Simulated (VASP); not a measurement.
# AgAu (R-3m) in VASP: single point with PBEsol

Aim: the single point of AgAu with PBEsol.

Program: VASP 6.6.1. These are calculated values, not measurements. Logs are shortened: lines on timing, memory, paths and dates and some standing lists are left out, and cuts for length are marked.

### 1 The cell of the first run

The structure is trigonal, space group R-3m (No. 166). The conventional cell has a = 2.915 Å, b = 2.915 Å, c = 14.192 Å, α = 90.00°, β = 90.00°, γ = 120.00°. Within 3.8 Å of Ag (site symmetry -3m) lie 6 Au at 2.90 Å and 6 Ag at 2.92 Å. Au (site symmetry -3m) has 6 Ag at 2.90 Å and 6 Au at 2.92 Å within 3.8 Å.

### 2 Single point, PBEsol

Input file INCAR:

```
  PREC = Accurate
  ENCUT = 500
  EDIFF = 1E-6
  ISMEAR = 0
  SIGMA = 0.15
  LREAL = F
  LASPH = T
  NELM = 120
  ALGO = Normal
  ISIF = 2
  LWAVE = F
  LCHARG = F
  GGA = PS
  NBANDS = 18
  GGA_COMPAT = F
```

Input file KPOINTS:

```
regular mesh
0
Gamma
  21 21 21
```

Input file POSCAR:

```
AgAu
1.0
    1.4575878671      0.8415387474      4.7306410783
   -1.4575878671      0.8415387474      4.7306410783
    0.0000000000     -1.6830774949      4.7306410783
Ag Au
1 1
Direct
    0.0000000000      0.0000000000      0.0000000000
    0.5000000000      0.5000000000      0.5000000000
```

Potentials or basis: VASP PAW PBE potentials, release 64 (Ag, Au).

Launch:

```console
$ cat potpaw_PBE.64/Ag/POTCAR potpaw_PBE.64/Au/POTCAR > POTCAR
$ mpirun -np 1 vasp_std > vasp.out
```

OUTCAR:

```text
PREC = Accurate
   ENCUT = 500
   EDIFF = 1E-6
   ISMEAR = 0
   LREAL = F
   LASPH = T
   NELM = 120
   ISIF = 2
   GGA = PS

 ion  position               nearest neighbor table
   1  0.000  0.000  0.000-   2 2.90   2 2.90   2 2.90   2 2.90   2 2.90   2 2.90
   2  0.500  0.500  0.500-   1 2.90   1 2.90   1 2.90   1 2.90   1 2.90   1 2.90

  LATTYP: Found a trigonal (rhomboedric) cell.
 ALAT       =     5.0211268522
 COS(alpha) =     0.8314622864

  Lattice vectors:

 A1 = (   1.4575878671,   0.8415387474,   4.7306410783)
 A2 = (  -1.4575878671,   0.8415387474,   4.7306410783)
 A3 = (   0.0000000000,  -1.6830774949,   4.7306410783)

Analysis of symmetry for initial positions (statically):
=====================================================================
 Subroutine PRICEL returns:
 Original cell was already a primitive cell.

 Routine SETGRP: Setting up the symmetry group for a
 trigonal (rhombohedral) supercell.

 Subroutine GETGRP returns: Found 12 space group operations
 (whereof 12 operations were pure point group operations)
 out of a pool of 12 trial point group operations.

The static configuration has the point symmetry D_3d.

Analysis of symmetry for dynamics (positions and initial velocities):
=====================================================================
 Subroutine PRICEL returns:
 Original cell was already a primitive cell.

 Routine SETGRP: Setting up the symmetry group for a
 trigonal (rhombohedral) supercell.

 Subroutine GETGRP returns: Found 12 space group operations
 (whereof 12 operations were pure point group operations)
 out of a pool of 12 trial point group operations.

The dynamic configuration has the point symmetry D_3d.

 Subroutine INISYM returns: Found 12 space group operations
 (whereof 12 operations are pure point group operations),
 and found     1 'primitive' translations

----------------------------------------------------------------------------------------

                                     Primitive cell

  volume of cell :      34.8161

  direct lattice vectors                    reciprocal lattice vectors
     1.457587867  0.841538747  4.730641078     0.343032493  0.198049902  0.070462613
    -1.457587867  0.841538747  4.730641078    -0.343032493  0.198049902  0.070462613
     0.000000000 -1.683077495  4.730641078     0.000000000 -0.396099804  0.070462613

  length of vectors
     5.021126852  5.021126852  5.021126852     0.402318325  0.402318325  0.402318325

  position of ions in fractional coordinates (direct lattice)
     0.000000000  0.000000000  0.000000000
     0.500000000  0.500000000  0.500000000

  ion indices of the primitive-cell ions
   primitive index   ion index
                 1           1
                 2           2

----------------------------------------------------------------------------------------

 KPOINTS: regular mesh

Automatic generation of k-mesh.
 Grid dimensions read from file:
 generate k-points for:   21   21   21

 Generating k-lattice:

  Cartesian coordinates                     Fractional coordinates (reciprocal lattice)
     0.016334881  0.009430948  0.003355363     0.047619048  0.000000000  0.000000000
    -0.016334881  0.009430948  0.003355363     0.000000000  0.047619048  0.000000000
     0.000000000 -0.018861895  0.003355363     0.000000000  0.000000000  0.047619048

  Length of vectors
     0.019158015  0.019158015  0.019158015

  Shift w.r.t. Gamma in fractional coordinates (k-lattice)
     0.000000000  0.000000000  0.000000000

 Subroutine IBZKPT returns following result:
 ===========================================

 Found    891 irreducible k-points:

 Following reciprocal coordinates:
            Coordinates               Weight
  0.000000  0.000000  0.000000      1.000000
  0.047619 -0.000000  0.000000      6.000000
  0.095238 -0.000000 -0.000000      6.000000
  0.142857 -0.000000  0.000000      6.000000
  0.190476 -0.000000 -0.000000      6.000000
  0.238095 -0.000000 -0.000000      6.000000
[... 16 lines left out ...]
 -0.428571  0.047619  0.000000     12.000000
 -0.380952  0.047619  0.000000     12.000000
 [... further k-points ...]
   k-points           NKPTS =    891   k-points in BZ     NKDIM =    891   number of bands    NBANDS=     18
   number of dos      NEDOS =    301   number of ions     NIONS =      2
   total plane-waves  NPLWV =  64000
   dimension x,y,z NGX =    40 NGY =   40 NGZ =   40
   dimension x,y,z NGXF=    80 NGYF=   80 NGZF=   80
   ions per type =               1   1
   NGX,Y,Z   is equivalent  to a cutoff of  13.24, 13.24, 13.24 a.u.
   NGXF,Y,Z  is equivalent  to a cutoff of  26.49, 26.49, 26.49 a.u.
 SYSTEM =  unknown system
   PREC   = accura    normal or accurate (medium, high low for compatibility)
   ISTART =      0    job   : 0-new  1-cont  2-samecut
   ICHARG =      2    charge: 1-file 2-atom 10-const
   ISPIN  =      1    spin polarized calculation?
   LNONCOLLINEAR =      F non collinear calculations
   LSORBIT =      F    spin-orbit coupling
   LASPH  =      T    aspherical Exc in radial PAW
   ENCUT  =  500.0 eV  36.75 Ry    6.06 a.u.   9.15  9.15  9.15*2*pi/ulx,y,z
   NELM   =    120;   NELMIN=  2; NELMDL= -5     # of ELM steps
   EDIFF  = 0.1E-05   stopping-criterion for ELM
   LREAL  =      F    real-space projection
   EDIFFG = 0.1E-04   stopping-criterion for IOM
   NSW    =      0    number of steps for IOM
   IBRION =     -1    ionic relax: 0-MD 1-quasi-New 2-CG
   NFREE  =      0    steps in history (QN), initial steepest desc. (CG)
   ISIF   =      2    stress and relaxation
   ISYM   =      2    0-nonsym 1-usesym 2-fastsym
   POTIM  = 0.5000    time-step for ionic-motion
   TEBEG  =    0.0;   TEEND  =   0.0 temperature during run
   PSTRESS=    0.0 pullay stress
   NELECT =      22.0000    total number of electrons
   NUPDOWN=      -1.0000    fix difference up-down
   EMIN   =  10.00;   EMAX   =-10.00  energy-range for DOS
   EFERMI =   0.00;   METHOD = LEGACY
   ISMEAR =     0;   SIGMA  =   0.15  broadening in eV -4-tet -1-fermi 0-gaus
   EFERMI_NEDOS =   21; number of points for ismear=-14 and -15
   IALGO  =     38    algorithm
   IMIX   =      4    mixing-type and parameters
     AMIX     =   0.40;   BMIX     =  1.00
     AMIX_MAG =   1.60;   BMIX_MAG =  1.00
  volume/ion in A,a.u.               =      17.41       117.48
  Fermi-wavevector in a.u.,A,eV,Ry     =   1.404825  2.654735 26.851566  1.973534
  Thomas-Fermi vector in A             =   2.527348
   LORBIT       =      0    0 simple, 1 ext, 2 COOP (PROOUT), +10 PAW based schemes
   GGA     = PS    functional components
   LHFCALC =     F    Hartree Fock is set to
   AEXX    =    0.0000 exact exchange contribution
   IVDW    =     0    specifies the selected vdW correction
   LEPSILON=     F    determine dielectric tensor
   LRPA    =     F    only Hartree local field effects (RPA)
 non-spin polarized calculation
 Gauss-broadening in eV      SIGMA  =   0.15
  energy-cutoff  :      500.00
  volume of cell :       34.82
 maximum number of plane-waves:       906
 NGX is ok and might be reduce to    40
   NGX = 19   NGY = 19   NGZ = 19

 number of electron      22.0000001 magnetization

 Free energy of the ion-electron system (eV)
  ---------------------------------------------------
  ext. energy  EPLUGINS =         0.00000000
  ---------------------------------------------------
  free energy    TOTEN  =        -7.30218313 eV

  energy without entropy =       -7.29380802  energy(sigma->0) =       -7.29799558

 E-fermi :   8.4516     XC(G=0): -12.5256

 val. band max:        8.4461725082   @ k =  -0.2857   0.2857   0.2381
 cond. band min:       8.4517982403   @ k =  -0.2857  -0.3810   0.2381
 fundamental gap:      0.0056257322
 Fermi energy:         8.4515953634

 k-point     1 :       0.0000    0.0000    0.0000
  band No.  band energies     occupation
      1      -0.4112      2.00000
      2       1.8822      2.00000
      3       3.7166      2.00000
      4       3.7166      2.00000
      5       3.8242      2.00000
      6       3.8242      2.00000
[... 10 lines left out ...]
     17      25.6031      0.00000
     18      27.2687      0.00000

 k-point     2 :       0.0476   -0.0000    0.0000
  band No.  band energies     occupation
      1      -0.3418      2.00000
      2       1.9288      2.00000
      3       3.6942      2.00000
      4       3.7454      2.00000
      5       3.7948      2.00000
      6       3.8546      2.00000
[... 10 lines left out ...]
     17      25.4847      0.00000
     18      26.8406      0.00000

 k-point     3 :       0.0952   -0.0000   -0.0000
  band No.  band energies     occupation
      1      -0.1369      2.00000
      2       2.0638      2.00000
      3       3.6285      2.00000
      4       3.7117      2.00000
      5       3.8263      2.00000
      6       3.9202      2.00000
[... 10 lines left out ...]
     17      25.1563      0.00000
     18      25.8799      0.00000

 k-point     4 :       0.1429   -0.0000    0.0000
  band No.  band energies     occupation
      1       0.1933      2.00000
      2       2.2702      2.00000
      3       3.5300      2.00000
      4       3.5913      2.00000
      5       3.9444      2.00000
      6       4.0216      2.00000
[... 10 lines left out ...]
     17      24.6781      0.00000
     18      24.8795      0.00000

 k-point     5 :       0.1905   -0.0000   -0.0000
  band No.  band energies     occupation
      1       0.6277      2.00000
      2       2.5107      2.00000
      3       3.4252      2.00000
      4       3.4564      2.00000
      5       4.0778      2.00000
      6       4.1180      2.00000
[... 10 lines left out ...]
     17      24.2929      0.00000
     18      24.6207      0.00000

 k-point     6 :       0.2381   -0.0000   -0.0000
  band No.  band energies     occupation
      1       1.1272      2.00000
      2       2.7048      2.00000
      3       3.3285      2.00000
      4       3.3723      2.00000
      5       4.0729      2.00000
      6       4.2030      2.00000
[... 10 lines left out ...]
     17      24.3619      0.00000
     18      24.8795      0.00000

 k-point     7 :       0.2857   -0.0000    0.0000
  band No.  band energies     occupation
      1       1.6206      2.00000
      2       2.7582      2.00000
      3       3.2355      2.00000
      4       3.3926      2.00000
      5       3.9305      2.00000
      6       4.1084      2.00000
[... 10 lines left out ...]
     17      24.2269      0.00000
     18      24.4034      0.00000

 k-point     8 :       0.3333    0.0000    0.0000
  band No.  band energies     occupation
      1       1.9978      2.00000
      2       2.7194      2.00000
      3       3.2041      2.00000
      4       3.3391      2.00000
      5       3.9129      2.00000
      6       4.0628      2.00000
[... 10 lines left out ...]
     17      23.5832      0.00000
     18      23.8371      0.00000
[... 229 lines left out ...]
     17      22.2308      0.00000
     18      23.4844      0.00000

 k-point    20 :       0.4286    0.0476    0.0000
  band No.  band energies     occupation
      1       2.2819      2.00000
      2       2.7112      2.00000
      3       3.1235      2.00000
      4       3.2219      2.00000
      5       3.9372      2.00000
      6       4.0973      2.00000
[... 10 lines left out ...]
     17      21.7507      0.00000
     18      22.2015      0.00000

 k-point    21 :       0.4762    0.0476    0.0000
  band No.  band energies     occupation
      1       2.2820      2.00000
      2       2.6686      2.00000
      3       3.0935      2.00000
      4       3.1878      2.00000
      5       4.0443      2.00000
      6       4.1424      2.00000
[... 10 lines left out ...]
     17      21.2197      0.00000
     18      21.5298      0.00000

 k-point    22 :      -0.4762    0.0476    0.0000
  band No.  band energies     occupation
      1       2.2688      2.00000
      2       2.6433      2.00000
      3       3.0583      2.00000
      4       3.2153      2.00000
      5       4.0639      2.00000
      6       4.1793      2.00000
[... 10 lines left out ...]
     17      20.9733      0.00000
     18      21.5180      0.00000

 k-point    23 :      -0.4286    0.0476    0.0000
  band No.  band energies     occupation
      1       2.2607      2.00000
      2       2.6385      2.00000
      3       3.0593      2.00000
      4       3.2815      2.00000
      5       3.9623      2.00000
      6       4.2200      2.00000
[... 10 lines left out ...]
     17      21.4391      0.00000
     18      21.7176      0.00000

 k-point    24 :      -0.3810    0.0476    0.0000
  band No.  band energies     occupation
      1       2.2382      2.00000
      2       2.6533      2.00000
      3       3.1106      2.00000
      4       3.3404      2.00000
      5       3.8511      2.00000
      6       4.1888      2.00000
[... 10 lines left out ...]
     17      22.0870      0.00000
     18      22.6948      0.00000

 [... further k-points ...]

------------------------ aborting loop because EDIFF is reached ----------------------------------------

  FORCE on cell =-STRESS in cart. coord.  units (eV):
  Direction    XX          YY          ZZ          XY          YZ          ZX
  --------------------------------------------------------------------------------------
  -------------------------------------------------------------------------------------
  Total       -1.1264134     -1.1264134     -0.9592230     -0.0000000      0.0000000      0.0000000
  in kB      -51.8356169    -51.8356169    -44.1418032     -0.0000000      0.0000000      0.0000000
  external PRESSURE =     -49.2710123 kB  Pullay stress =       0.0000000 kB

 VOLUME and BASIS-vectors are now :
 -----------------------------------------------------------------------------
  energy-cutoff  :      500.00
  volume of cell :       34.82
      direct lattice vectors                 reciprocal lattice vectors
     1.457587867  0.841538747  4.730641078     0.343032493  0.198049902  0.070462613
    -1.457587867  0.841538747  4.730641078    -0.343032493  0.198049902  0.070462613
     0.000000000 -1.683077495  4.730641078     0.000000000 -0.396099804  0.070462613

 POSITION                                       TOTAL-FORCE (eV/Angst)
 -----------------------------------------------------------------------------------
      0.00000      0.00000      0.00000        -0.000000     -0.000000      0.000000
      0.00000     -0.00000      7.09596         0.000000      0.000000     -0.000000
 -----------------------------------------------------------------------------------
    total drift:                               -0.000000     -0.000000     -0.000000

  FREE ENERGIE OF THE ION-ELECTRON SYSTEM (eV)
  ---------------------------------------------------
  free  energy   TOTEN  =        -7.3021831336 eV

  energy  without entropy=       -7.2938080183  energy(sigma->0) =       -7.29799558
```

It took 24 min on 1 thread of Oxide Virtual Turin-like, shared host; peak memory 0.67 GiB.

Results:

| Item | Value |
| --- | --- |
| Free energy | -7.3022 eV |
| Pressure | -4.9 GPa |
| Band gap on the k mesh | zero (bands 11 and 12 overlap by 5.66 eV) |

Caveat: the cell stands under tension; the PAW data sets were made with another functional, which shifts forces and pressure a little; spin-orbit coupling is left out, which moves the levels of the heavy elements.
